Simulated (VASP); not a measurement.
# TaRu (P4/mmm) in VASP: further runs, part 2 of 2

VASP 6.6.1. Earlier steps stand in the parts before.

### 3 Single point, PBEsol

File INCAR:

```
SYSTEM = TaRu
PREC     = Accurate       ! precision mode
ENCUT    = 500            ! plane-wave cutoff, eV
EDIFF    = 1E-6           ! SCF threshold, eV
ISMEAR   = 0              ! smearing method
SIGMA    = 0.15           ! smearing width, eV
LREAL    = .FALSE.        ! projectors in reciprocal space
LASPH    = .TRUE.         ! aspherical terms in the spheres
NELM     = 120            ! most SCF steps
ALGO     = Normal         ! electronic algorithm
ISIF     = 2              ! what is computed and relaxed
LWAVE    = .FALSE.        ! write WAVECAR
LCHARG   = .FALSE.        ! write CHGCAR
GGA      = PS             ! functional
NBANDS   = 20             ! bands
GGA_COMPAT= .FALSE.
```

File KPOINTS:

```
Automatic mesh
0
G
  22 22 22
  0 0 0
```

File POSCAR:

```
TaRu
1.0
    3.4109188824      0.0000000000      0.0000000000
    0.0000000000      3.4109188824      0.0000000000
    0.0000000000      0.0000000000      2.6605167283
Ta Ru
1 1
Direct
    0.5000000000      0.5000000000      0.5000000000
    0.0000000000      0.0000000000      0.0000000000
```

Potentials or basis: VASP PAW PBE potentials, release 64 (Ta_pv, Ru_pv).

Run with:

```bash
cat potpaw_PBE.64/Ta_pv/POTCAR potpaw_PBE.64/Ru_pv/POTCAR > POTCAR
mpirun -np 1 vasp_std > vasp.out
```

OUTCAR:

```text
SYSTEM = TaRu
   PREC = Accurate
   ENCUT = 500
   EDIFF = 1E-6
   ISMEAR = 0
   LREAL = .FALSE.
   LASPH = .TRUE.
   NELM = 120
   ISIF = 2
   GGA = PS

 ion  position               nearest neighbor table
   1  0.500  0.500  0.500-   2 2.75   2 2.75   2 2.75   2 2.75   2 2.75   2 2.75   2 2.75   2 2.75

   2  0.000  0.000  0.000-   1 2.75   1 2.75   1 2.75   1 2.75   1 2.75   1 2.75   1 2.75   1 2.75

  LATTYP: Found a simple tetragonal cell.
 ALAT       =     3.4109188824
 C/A-ratio  =     0.7800000000

  Lattice vectors:

 A1 = (   3.4109188824,   0.0000000000,   0.0000000000)
 A2 = (   0.0000000000,   3.4109188824,   0.0000000000)
 A3 = (   0.0000000000,   0.0000000000,   2.6605167283)

Analysis of symmetry for initial positions (statically):
=====================================================================
 Subroutine PRICEL returns:
 Original cell was already a primitive cell.

 Routine SETGRP: Setting up the symmetry group for a
 simple tetragonal supercell.

 Subroutine GETGRP returns: Found 16 space group operations
 (whereof 16 operations were pure point group operations)
 out of a pool of 16 trial point group operations.

The static configuration has the point symmetry D_4h.

Analysis of symmetry for dynamics (positions and initial velocities):
=====================================================================
 Subroutine PRICEL returns:
 Original cell was already a primitive cell.

 Routine SETGRP: Setting up the symmetry group for a
 simple tetragonal supercell.

 Subroutine GETGRP returns: Found 16 space group operations
 (whereof 16 operations were pure point group operations)
 out of a pool of 16 trial point group operations.

The dynamic configuration has the point symmetry D_4h.

 Subroutine INISYM returns: Found 16 space group operations
 (whereof 16 operations are pure point group operations),
 and found     1 'primitive' translations

----------------------------------------------------------------------------------------

                                     Primitive cell

  volume of cell :      30.9534

  direct lattice vectors                    reciprocal lattice vectors
     3.410918882  0.000000000  0.000000000     0.293176131  0.000000000  0.000000000
     0.000000000  3.410918882  0.000000000     0.000000000  0.293176131  0.000000000
     0.000000000  0.000000000  2.660516728     0.000000000  0.000000000  0.375866834

  length of vectors
     3.410918882  3.410918882  2.660516728     0.293176131  0.293176131  0.375866834

  position of ions in fractional coordinates (direct lattice)
     0.500000000  0.500000000  0.500000000
     0.000000000  0.000000000  0.000000000

  ion indices of the primitive-cell ions
   primitive index   ion index
                 1           1
                 2           2

----------------------------------------------------------------------------------------

 KPOINTS: Automatic mesh

Automatic generation of k-mesh.
 Grid dimensions read from file:
 generate k-points for:   22   22   22

 Generating k-lattice:

  Cartesian coordinates                     Fractional coordinates (reciprocal lattice)
     0.013326188  0.000000000  0.000000000     0.045454545  0.000000000  0.000000000
     0.000000000  0.013326188  0.000000000     0.000000000  0.045454545  0.000000000
     0.000000000  0.000000000  0.017084856     0.000000000  0.000000000  0.045454545

  Length of vectors
     0.013326188  0.013326188  0.017084856

  Shift w.r.t. Gamma in fractional coordinates (k-lattice)
     0.000000000  0.000000000  0.000000000

 Subroutine IBZKPT returns following result:
 ===========================================

 Found    936 irreducible k-points:

 Following reciprocal coordinates:
            Coordinates               Weight
  0.000000  0.000000  0.000000      1.000000
  0.045455  0.000000  0.000000      4.000000
  0.090909  0.000000  0.000000      4.000000
  0.136364  0.000000  0.000000      4.000000
  0.181818  0.000000  0.000000      4.000000
  0.227273  0.000000  0.000000      4.000000
[... 16 lines left out ...]
  0.500000  0.045455  0.000000      4.000000
  0.090909  0.090909  0.000000      4.000000
 [... further k-points ...]
   k-points           NKPTS =    936   k-points in BZ     NKDIM =    936   number of bands    NBANDS=     20
   number of dos      NEDOS =    301   number of ions     NIONS =      2
   total plane-waves  NPLWV =  15680
   dimension x,y,z NGX =    28 NGY =   28 NGZ =   20
   dimension x,y,z NGXF=    56 NGYF=   56 NGZF=   40
   ions per type =               1   1
   NGX,Y,Z   is equivalent  to a cutoff of  13.65, 13.65, 12.50 a.u.
   NGXF,Y,Z  is equivalent  to a cutoff of  27.29, 27.29, 24.99 a.u.
 SYSTEM =  TaRu
   PREC   = accura    normal or accurate (medium, high low for compatibility)
   ISTART =      0    job   : 0-new  1-cont  2-samecut
   ICHARG =      2    charge: 1-file 2-atom 10-const
   ISPIN  =      1    spin polarized calculation?
   LNONCOLLINEAR =      F non collinear calculations
   LSORBIT =      F    spin-orbit coupling
   LASPH  =      T    aspherical Exc in radial PAW
   ENCUT  =  500.0 eV  36.75 Ry    6.06 a.u.   6.22  6.22  4.85*2*pi/ulx,y,z
   NELM   =    120;   NELMIN=  2; NELMDL= -5     # of ELM steps
   EDIFF  = 0.1E-05   stopping-criterion for ELM
   LREAL  =      F    real-space projection
   EDIFFG = 0.1E-04   stopping-criterion for IOM
   NSW    =      0    number of steps for IOM
   IBRION =     -1    ionic relax: 0-MD 1-quasi-New 2-CG
   NFREE  =      0    steps in history (QN), initial steepest desc. (CG)
   ISIF   =      2    stress and relaxation
   ISYM   =      2    0-nonsym 1-usesym 2-fastsym
   POTIM  = 0.5000    time-step for ionic-motion
   TEBEG  =    0.0;   TEEND  =   0.0 temperature during run
   PSTRESS=    0.0 pullay stress
   NELECT =      25.0000    total number of electrons
   NUPDOWN=      -1.0000    fix difference up-down
   EMIN   =  10.00;   EMAX   =-10.00  energy-range for DOS
   EFERMI =   0.00;   METHOD = LEGACY
   ISMEAR =     0;   SIGMA  =   0.15  broadening in eV -4-tet -1-fermi 0-gaus
   EFERMI_NEDOS =   21; number of points for ismear=-14 and -15
   IALGO  =     38    algorithm
   IMIX   =      4    mixing-type and parameters
     AMIX     =   0.40;   BMIX     =  1.00
     AMIX_MAG =   1.60;   BMIX_MAG =  1.00
  volume/ion in A,a.u.               =      15.48       104.44
  Fermi-wavevector in a.u.,A,eV,Ry     =   1.524586  2.881050 31.624869  2.324362
  Thomas-Fermi vector in A             =   2.632873
   LORBIT       =      0    0 simple, 1 ext, 2 COOP (PROOUT), +10 PAW based schemes
   GGA     = PS    functional components
   LHFCALC =     F    Hartree Fock is set to
   AEXX    =    0.0000 exact exchange contribution
   IVDW    =     0    specifies the selected vdW correction
   LEPSILON=     F    determine dielectric tensor
   LRPA    =     F    only Hartree local field effects (RPA)
 non-spin polarized calculation
 Gauss-broadening in eV      SIGMA  =   0.15
  energy-cutoff  :      500.00
  volume of cell :       30.95
 maximum number of plane-waves:       804
 NGX is ok and might be reduce to    28
   NGX = 13   NGY = 13   NGZ =  9

 number of electron      25.0000002 magnetization

 Free energy of the ion-electron system (eV)
  ---------------------------------------------------
  ext. energy  EPLUGINS =         0.00000000
  ---------------------------------------------------
  free energy    TOTEN  =       -22.70570043 eV

  energy without entropy =      -22.67816354  energy(sigma->0) =      -22.69193199

 E-fermi :   9.0391     XC(G=0): -13.4850

 val. band max:        9.0389561407   @ k =   0.0455   0.0000   0.1364
 cond. band min:       9.0398207533   @ k =   0.5000   0.5000   0.0455
 fundamental gap:      0.0008646126
 Fermi energy:         9.0390542083

 k-point     1 :       0.0000    0.0000    0.0000
  band No.  band energies     occupation
      1     -33.4720      2.00000
      2     -33.4720      2.00000
      3     -32.9636      2.00000
      4     -25.3236      2.00000
      5     -25.3236      2.00000
      6     -24.5675      2.00000
[... 12 lines left out ...]
     19      15.7685      0.00000
     20      20.0843      0.00000
[... 507 lines left out ...]
 k-point    24 :       0.0909    0.0909    0.0000
  band No.  band energies     occupation
      1     -33.4767      2.00000
      2     -33.4705      2.00000
      3     -32.9627      2.00000
      4     -25.3487      2.00000
      5     -25.3333      2.00000
      6     -24.5676      2.00000
[... 12 lines left out ...]
     19      17.0041      0.00000
     20      20.0854      0.00000

 [... further k-points ...]

------------------------ aborting loop because EDIFF is reached ----------------------------------------

  FORCE on cell =-STRESS in cart. coord.  units (eV):
  Direction    XX          YY          ZZ          XY          YZ          ZX
  --------------------------------------------------------------------------------------
  -------------------------------------------------------------------------------------
  Total       -1.9508597     -1.9508597      7.0736941      0.0000000      0.0000000      0.0000000
  in kB     -100.9782504   -100.9782504    366.1407595      0.0000000      0.0000000      0.0000000
  external PRESSURE =      54.7280863 kB  Pullay stress =       0.0000000 kB

 VOLUME and BASIS-vectors are now :
 -----------------------------------------------------------------------------
  energy-cutoff  :      500.00
  volume of cell :       30.95
      direct lattice vectors                 reciprocal lattice vectors
     3.410918882  0.000000000  0.000000000     0.293176131  0.000000000  0.000000000
     0.000000000  3.410918882  0.000000000     0.000000000  0.293176131  0.000000000
     0.000000000  0.000000000  2.660516728     0.000000000  0.000000000  0.375866834

 POSITION                                       TOTAL-FORCE (eV/Angst)
 -----------------------------------------------------------------------------------
      1.70546      1.70546      1.33026         0.000000      0.000000      0.000000
      0.00000      0.00000      0.00000         0.000000      0.000000      0.000000
 -----------------------------------------------------------------------------------
    total drift:                                0.000000      0.000000      0.000000

  FREE ENERGIE OF THE ION-ELECTRON SYSTEM (eV)
  ---------------------------------------------------
  free  energy   TOTEN  =       -22.7057004344 eV

  energy  without entropy=      -22.6781635401  energy(sigma->0) =      -22.69193199
```

Run time: 7.6 min. Hardware: 1 thread of Oxide Virtual Turin-like, shared host; peak memory 0.57 GiB.

What came out:

| Quantity | Value |
| --- | --- |
| Free energy | -22.7057 eV |
| Pressure | 5.5 GPa |
| Band gap on the k mesh | zero (an odd number of electrons rules out a gap without spin polarisation) |

Caveat: the stress differs along the axes, from -10 to 37 GPa; the PAW data sets were made with another functional, which shifts forces and pressure a little; spin-orbit coupling is left out, which moves the levels of the heavy elements.

### 4 Single point, PBEsol

File INCAR:

```
SYSTEM = TaRu
ALGO = Normal
EDIFF = 1E-6
ENCUT = 500
GGA = PS
GGA_COMPAT = .FALSE.
ISIF = 2
ISMEAR = 0
LASPH = .TRUE.
LCHARG = .FALSE.
LREAL = .FALSE.
LWAVE = .FALSE.
NBANDS = 20
NELM = 120
PREC = Accurate
SIGMA = 0.15
```

File KPOINTS:

```
k-points
0
G
  22 22 22
  0 0 0
```

File POSCAR:

```
TaRu
1.0
    2.8768804041      0.0000000000      0.0000000000
    0.0000000000      2.8768804041      0.0000000000
    0.0000000000      0.0000000000      3.7399445254
Ta Ru
1 1
Direct
    0.5000000000      0.5000000000      0.5000000000
    0.0000000000      0.0000000000      0.0000000000
```

Run with:

```bash
cat potpaw_PBE.64/Ta_pv/POTCAR potpaw_PBE.64/Ru_pv/POTCAR > POTCAR
mpirun -np 1 vasp_std > vasp.out
```

Wall time 8.2 min (1 thread of Oxide Virtual Turin-like, shared host); peak memory 0.58 GiB.

The run converged. Its results:

| Item | Value |
| --- | --- |
| Free energy | -23.0990 eV |
| Pressure | 0.6 GPa |
| Band gap on the k mesh | zero (an odd number of electrons rules out a gap without spin polarisation) |

Stress tensor (GPa, compression positive):
```
  5.99   0.00   0.00
  0.00   5.99   0.00
  0.00   0.00 -10.18
```

Levels at points of the mesh, in eV from the Fermi level:
```csv
k point,band 11,band 12,band 13,band 14,band 15,band 16
"(0.00, 0.00, 0.00)",-1.69,-0.26,0.11,2.24,4.73,5.32
"(0.50, 0.00, 0.00)",-1.40,-1.23,-1.09,-0.41,1.51,3.32
"(0.50, 0.50, 0.00)",1.65,2.49,2.99,2.99,4.85,5.10
"(0.00, 0.00, 0.50)",-0.77,-0.77,-0.71,0.42,1.69,2.29
"(0.50, 0.00, 0.50)",-1.54,0.21,1.01,1.13,2.01,4.35
"(0.50, 0.50, 0.50)",-1.79,-1.79,-0.32,1.66,3.14,7.07
```

Caveat: the stress differs along the axes, from -10 to 6 GPa; the PAW data sets were made with another functional, which shifts forces and pressure a little; spin-orbit coupling is left out, which moves the levels of the heavy elements.

### 5 Summary

```csv
cell,gap on the mesh (eV),pressure (GPa)
"a = 2.955, b = 2.955, c = 3.546 Å, 2 atoms",none,0.7
"a = 3.411, b = 3.411, c = 2.661 Å, 2 atoms",none,5.5
"a = 2.877, b = 2.877, c = 3.740 Å, 2 atoms",none,0.6
```

Alike in all rows: task single point; level PBEsol; potentials or basis VASP PAW PBE potentials, release 64 (Ta_pv, Ru_pv); no spin polarisation; k mesh 22 × 22 × 22; cutoff (eV) 500; smearing gaussian 0.15 eV.

Caveats: the PAW data sets were made with another functional, which shifts forces and pressure a little; spin-orbit coupling is left out, which moves the levels of the heavy elements; the stress differs along the axes, from -7 to 5 GPa (at least some runs); the stress differs along the axes, from -10 to 37 GPa (at least some runs); the stress differs along the axes, from -10 to 6 GPa (at least some runs).

Total energies depend on the potentials used, so only differences within one code and one set of settings carry meaning.
